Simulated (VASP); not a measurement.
# MnAlGe (P4/nmm) in VASP: a series of runs, part 2 of 2

VASP 6.6.1. The steps go on from the part before.

### Step 3. Single point, PBEsol, collinear spin, ferromagnetic start

Input file INCAR:

```
PREC = Accurate ; ENCUT = 520
EDIFF = 1E-6 ; ISMEAR = -1
SIGMA = 0.1 ; LREAL = F
LASPH = T ; NELM = 150
ALGO = Normal ; ISIF = 2
LWAVE = F ; LCHARG = F
ISPIN = 2 ; MAGMOM = 1.39 1.39 0 0 0 0
LORBIT = 11 ; NUPDOWN = 2.78
LMAXMIX = 4 ; GGA = PS
NBANDS = 43
```

Input file KPOINTS:

```
regular mesh
0
Gamma
  7 7 5
```

Input file POSCAR:

```
MnAlGe
1.0
    3.9140000000      0.0000000000      0.0000000000
    0.0000000000      3.9140000000      0.0000000000
    0.0000000000      0.0000000000      5.9330000000
Mn Al Ge
2 2 2
Direct
    0.0000000000      0.0000000000      0.0000000000
    0.5000000000      0.5000000000      0.0000000000
    0.5000000000      0.0000000000      0.7270000000
    0.0000000000      0.5000000000      0.2730000000
    0.5000000000      0.0000000000      0.2800000000
    0.0000000000      0.5000000000      0.7200000000
```

Potentials or basis: VASP PAW PBE potentials, release 64 (Mn_pv, Al, Ge_d).

The run is started by

```
$ cat potpaw_PBE.64/Mn_pv/POTCAR potpaw_PBE.64/Al/POTCAR potpaw_PBE.64/Ge_d/POTCAR > POTCAR
$ mpirun -np 1 vasp_std > vasp.out
```

OUTCAR:

```text
PREC = Accurate
   ENCUT = 520
   EDIFF = 1E-6
   ISMEAR = -1
   LREAL = F
   LASPH = T
   NELM = 150
   ISIF = 2
   ISPIN = 2
   LORBIT = 11
   NUPDOWN = 2.78
   GGA = PS

 ion  position               nearest neighbor table
   1  0.000  0.000  0.000-   3 2.54   4 2.54   4 2.54   3 2.54   5 2.57   6 2.57   6 2.57   5 2.57
                             2 2.77   2 2.77   2 2.77   2 2.77
   2  0.500  0.500  0.000-   3 2.54   4 2.54   3 2.54   4 2.54   5 2.57   5 2.57   6 2.57   6 2.57
                             1 2.77   1 2.77   1 2.77   1 2.77
   3  0.500  0.000  0.727-   1 2.54   2 2.54   2 2.54   1 2.54   5 2.65   6 2.77   6 2.77   6 2.77
                             6 2.77
   4  0.000  0.500  0.273-   1 2.54   2 2.54   1 2.54   2 2.54   6 2.65   5 2.77   5 2.77   5 2.77
                             5 2.77
   5  0.500  0.000  0.280-   1 2.57   2 2.57   2 2.57   1 2.57   3 2.65   4 2.77   4 2.77   4 2.77
                             4 2.77
   6  0.000  0.500  0.720-   1 2.57   2 2.57   1 2.57   2 2.57   4 2.65   3 2.77   3 2.77   3 2.77
                             3 2.77

  LATTYP: Found a simple tetragonal cell.
 ALAT       =     3.9140000000
 C/A-ratio  =     1.5158405723

  Lattice vectors:

 A1 = (   3.9140000000,   0.0000000000,   0.0000000000)
 A2 = (   0.0000000000,   3.9140000000,   0.0000000000)
 A3 = (   0.0000000000,   0.0000000000,   5.9330000000)

Analysis of symmetry for initial positions (statically):
=====================================================================
 Subroutine PRICEL returns:
 Original cell was already a primitive cell.

 Routine SETGRP: Setting up the symmetry group for a
 simple tetragonal supercell.

 Subroutine GETGRP returns: Found 16 space group operations
 (whereof  8 operations were pure point group operations)
 out of a pool of 16 trial point group operations.

The static configuration has the point symmetry D_2d.
 The point group associated with its full space group is D_4h.

Analysis of symmetry for dynamics (positions and initial velocities):
=====================================================================
[... 195 lines left out ...]
      3     -40.3292      1.00000
      4     -40.3243      1.00000
      5     -40.3243      1.00000
      6     -40.2992      1.00000
[... 1069 lines left out ...]
     41      12.8241      0.00000
     42      13.4003      0.00000

 [... further k-points ...]

 spin component 2

 k-point     1 :       0.0000    0.0000    0.0000
  band No.  band energies     occupation
      1     -38.8691      1.00000
      2     -38.8691      1.00000
      3     -38.7971      1.00000
      4     -38.7646      1.00000
      5     -38.7360      1.00000
      6     -38.7360      1.00000
[... 1069 lines left out ...]
     41      13.2322      0.00000
     42      13.7547      0.00000

 [... further k-points ...]

 [bands above 42 left out]

------------------------ aborting loop because EDIFF is reached ----------------------------------------

  FORCE on cell =-STRESS in cart. coord.  units (eV):
  Direction    XX          YY          ZZ          XY          YZ          ZX
  --------------------------------------------------------------------------------------
  -------------------------------------------------------------------------------------
  Total       -2.6687004     -2.6687004     -5.4809758      0.0000000      0.0000000     -0.0000000
  in kB      -47.0429359    -47.0429359    -96.6167611      0.0000000      0.0000000     -0.0000000
  external PRESSURE =     -63.5675443 kB  Pullay stress =       0.0000000 kB

 VOLUME and BASIS-vectors are now :
 -----------------------------------------------------------------------------
  energy-cutoff  :      520.00
  volume of cell :       90.89
      direct lattice vectors                 reciprocal lattice vectors
     3.914000000  0.000000000  0.000000000     0.255493102  0.000000000  0.000000000
     0.000000000  3.914000000  0.000000000     0.000000000  0.255493102  0.000000000
     0.000000000  0.000000000  5.933000000     0.000000000  0.000000000  0.168548795

 POSITION                                       TOTAL-FORCE (eV/Angst)
 -----------------------------------------------------------------------------------
      0.00000      0.00000      0.00000         0.000000      0.000000     -0.000000
      1.95700      1.95700      0.00000         0.000000     -0.000000     -0.000000
      1.95700      0.00000      4.31329         0.000000      0.000000     -0.500470
      0.00000      1.95700      1.61971         0.000000     -0.000000      0.500470
      1.95700      0.00000      1.66124         0.000000     -0.000000     -0.368263
      0.00000      1.95700      4.27176         0.000000     -0.000000      0.368263
 -----------------------------------------------------------------------------------
    total drift:                                0.000000      0.000000      0.000000

  FREE ENERGIE OF THE ION-ELECTRON SYSTEM (eV)
  ---------------------------------------------------
  free  energy   TOTEN  =       -38.6358839589 eV

  energy  without entropy=      -38.4980921241  energy(sigma->0) =      -38.56698804

 total charge

# of ion       s       p       d       tot
------------------------------------------
    1        0.314   6.313   5.233  11.860
    2        0.314   6.313   5.233  11.860
    3        0.414   0.369   0.000   0.783
    4        0.414   0.369   0.000   0.783
    5        1.113   1.244  10.050  12.407
    6        1.113   1.244  10.050  12.407
--------------------------------------------------
tot          3.682  15.852  30.566  50.101

 magnetization (x)

# of ion       s       p       d       tot
------------------------------------------
    1        0.007   0.011   1.491   1.509
    2        0.007   0.011   1.491   1.509
    3       -0.013  -0.014   0.000  -0.027
    4       -0.013  -0.014   0.000  -0.027
    5       -0.007  -0.062   0.001  -0.068
    6       -0.007  -0.062   0.001  -0.068
--------------------------------------------------
tot         -0.025  -0.130   2.984   2.829
```

OSZICAR:

```text
N       E                     dE             d eps       ncg     rms          rms(c)
DAV:   1     0.617519253028E+03    0.61752E+03   -0.29395E+04  6842   0.303E+03
DAV:   2     0.524230633780E+02   -0.56510E+03   -0.53409E+03  5160   0.728E+02
DAV:   3    -0.377016926715E+02   -0.90125E+02   -0.87118E+02  5466   0.195E+02
DAV:   4    -0.421858769740E+02   -0.44842E+01   -0.44427E+01  6145   0.467E+01
DAV:   5    -0.423040767008E+02   -0.11820E+00   -0.11809E+00  5848   0.867E+00    0.205E+01
DAV:   6    -0.481909296598E+02   -0.58869E+01   -0.57713E+01  5684   0.524E+01    0.324E+01
DAV:   7    -0.386876637673E+02    0.95033E+01   -0.51281E+01  5767   0.433E+01    0.508E+00
DAV:   8    -0.386834008033E+02    0.42630E-02   -0.15902E+00  5918   0.597E+00    0.221E+00
DAV:   9    -0.386379481498E+02    0.45453E-01   -0.13412E-01  6146   0.242E+00    0.872E-01
DAV:  10    -0.386363473407E+02    0.16008E-02   -0.15316E-02  6406   0.749E-01    0.363E-01
DAV:  11    -0.386358780440E+02    0.46930E-03   -0.12126E-03  6759   0.222E-01    0.109E-01
DAV:  12    -0.386358723086E+02    0.57354E-05   -0.27804E-04  6159   0.112E-01    0.478E-02
DAV:  13    -0.386358844199E+02   -0.12111E-04   -0.31024E-05  5916   0.330E-02    0.199E-02
DAV:  14    -0.386358839589E+02    0.46100E-06   -0.45613E-06  5152   0.147E-02
   1 F= -.38635884E+02 E0= -.38566988E+02  d E =-.137792E+00  mag=     2.7800
```

It took 3.6 min on 1 thread of Oxide Virtual Turin-like, shared host; peak memory 0.31 GiB.

What came out:

```yaml
Free_energy: -38.6359 eV
Pressure: -6.4 GPa
Largest_force: 0.500 eV/Å
Net_moment: 2.78 μB per cell
Site_moments: Mn +1.51; Al -0.03; Ge -0.07 μB
Valence_electrons_inside_the_program's_atomic_spheres: Mn 11.86; Al 0.78; Ge 12.41
```

Forces in eV/Å, atoms in the order of the input:
```
Mn   0.000  0.000  0.000
Mn   0.000  0.000  0.000
Al   0.000  0.000 -0.500
Al   0.000  0.000  0.500
Ge   0.000  0.000 -0.368
Ge   0.000  0.000  0.368
```

Stress tensor (GPa, compression positive):
```
-4.70  0.00  0.00
 0.00 -4.70  0.00
 0.00  0.00 -9.66
```

Caveat: the cell stands under tension; the PAW data sets were made with another functional, which shifts forces and pressure a little; the total moment is fixed, so each spin has its own Fermi level and the state may be an excited one.

### Step 4. Single point, PBEsol, collinear spin, ferromagnetic start

Input file INCAR:

```
ALGO = Normal
EDIFF = 1E-6
ENCUT = 520
GGA = PS
ISIF = 2
ISMEAR = -1
ISPIN = 2
LASPH = T
LCHARG = T
LELF = T
LMAXMIX = 4
LORBIT = 11
LREAL = F
LVHAR = T
LWAVE = F
MAGMOM = 2.775 2.775 0 0 0 0
NBANDS = 43
NELM = 150
NUPDOWN = 5.55
PREC = Accurate
SIGMA = 0.1
```

Input file KPOINTS:

```
k-points
0
Gamma
  7 7 5
```

POSCAR is that of step 3.

Potentials or basis: VASP PAW PBE potentials, release 64 (Mn_pv, Al, Ge_d).

The run is started by

```
$ cat potpaw_PBE.64/Mn_pv/POTCAR potpaw_PBE.64/Al/POTCAR potpaw_PBE.64/Ge_d/POTCAR > POTCAR
$ mpirun -np 1 vasp_std > vasp.out
```

OUTCAR:

```text
EDIFF = 1E-6
   ENCUT = 520
   GGA = PS
   ISIF = 2
   ISMEAR = -1
   ISPIN = 2
   LASPH = T
   LORBIT = 11
   LREAL = F
   NELM = 150
   NUPDOWN = 5.55
   PREC = Accurate

 ion  position               nearest neighbor table
   1  0.000  0.000  0.000-   3 2.54   4 2.54   4 2.54   3 2.54   5 2.57   6 2.57   6 2.57   5 2.57
                             2 2.77   2 2.77   2 2.77   2 2.77
   2  0.500  0.500  0.000-   3 2.54   4 2.54   3 2.54   4 2.54   5 2.57   5 2.57   6 2.57   6 2.57
                             1 2.77   1 2.77   1 2.77   1 2.77
   3  0.500  0.000  0.727-   1 2.54   2 2.54   2 2.54   1 2.54   5 2.65   6 2.77   6 2.77   6 2.77
                             6 2.77
   4  0.000  0.500  0.273-   1 2.54   2 2.54   1 2.54   2 2.54   6 2.65   5 2.77   5 2.77   5 2.77
                             5 2.77
[... 2414 lines left out ...]
      1.95700      0.00000      4.31329        -0.000000      0.000000     -1.332128
      0.00000      1.95700      1.61971        -0.000000     -0.000000      1.332128
      1.95700      0.00000      1.66124         0.000000     -0.000000      0.508917
      0.00000      1.95700      4.27176        -0.000000     -0.000000     -0.508917
 -----------------------------------------------------------------------------------
    total drift:                                0.000000      0.000000      0.000000

  FREE ENERGIE OF THE ION-ELECTRON SYSTEM (eV)
  ---------------------------------------------------
  free  energy   TOTEN  =       -38.2872938165 eV

  energy  without entropy=      -38.1720071807  energy(sigma->0) =      -38.22965050

 total charge

# of ion       s       p       d       tot
------------------------------------------
    1        0.320   6.321   5.201  11.842
    2        0.320   6.321   5.201  11.842
    3        0.416   0.370   0.000   0.786
    4        0.416   0.370   0.000   0.786
    5        1.118   1.263  10.047  12.428
    6        1.118   1.263  10.047  12.428
--------------------------------------------------
tot          3.708  15.908  30.496  50.112

 magnetization (x)

# of ion       s       p       d       tot
------------------------------------------
    1        0.015   0.036   2.613   2.665
    2        0.015   0.036   2.613   2.665
    3       -0.015  -0.001   0.000  -0.016
    4       -0.015  -0.001   0.000  -0.016
    5        0.001  -0.037   0.011  -0.026
    6        0.001  -0.037   0.011  -0.026
--------------------------------------------------
tot          0.002  -0.003   5.247   5.246
```

It took 4.1 min on 1 thread of Oxide Virtual Turin-like, shared host; peak memory 0.3 GiB.

What came out:

```yaml
Free_energy: -38.2873 eV
Pressure: 0.1 GPa
Largest_force: 1.332 eV/Å
Net_moment: 5.55 μB per cell
Site_moments: Mn +2.67; Al -0.02; Ge -0.03 μB
Valence_electrons_inside_the_program's_atomic_spheres: Mn 11.84; Al 0.79; Ge 12.43
```

Forces in eV/Å, atoms in the order of the input:
```
Mn   0.000  0.000  0.000
Mn   0.000  0.000  0.000
Al   0.000  0.000 -1.332
Al   0.000  0.000  1.332
Ge   0.000  0.000  0.509
Ge   0.000  0.000 -0.509
```

Caveat: the PAW data sets were made with another functional, which shifts forces and pressure a little; the total moment is fixed, so each spin has its own Fermi level and the state may be an excited one.

### Step 5. Overview

```tsv
spin	fixed moment (μB)	pressure (GPa)	moment (μB)	largest force (eV/Å)
collinear, zero start	0.0	-8.2	0.00	0.83
collinear, ferromagnetic start	2.78	-6.4	2.78	0.50
collinear, ferromagnetic start	5.55	0.1	5.55	1.33
```

Alike in all rows: task single point; level PBEsol; potentials or basis VASP PAW PBE potentials, release 64 (Mn_pv, Al, Ge_d); cell as given; k mesh 7 × 7 × 5; cutoff (eV) 520; smearing fermi-dirac 0.1 eV.

Caveats: the PAW data sets were made with another functional, which shifts forces and pressure a little; the total moment is fixed, so each spin has its own Fermi level and the state may be an excited one (at least some runs); the stress differs along the axes, from -14 to -5 GPa (at least some runs); the total moment is fixed, so each spin has its own Fermi level (at least some runs); the cell stands under tension (at least some runs).

Absolute energies hang on the potentials; compare differences alone.
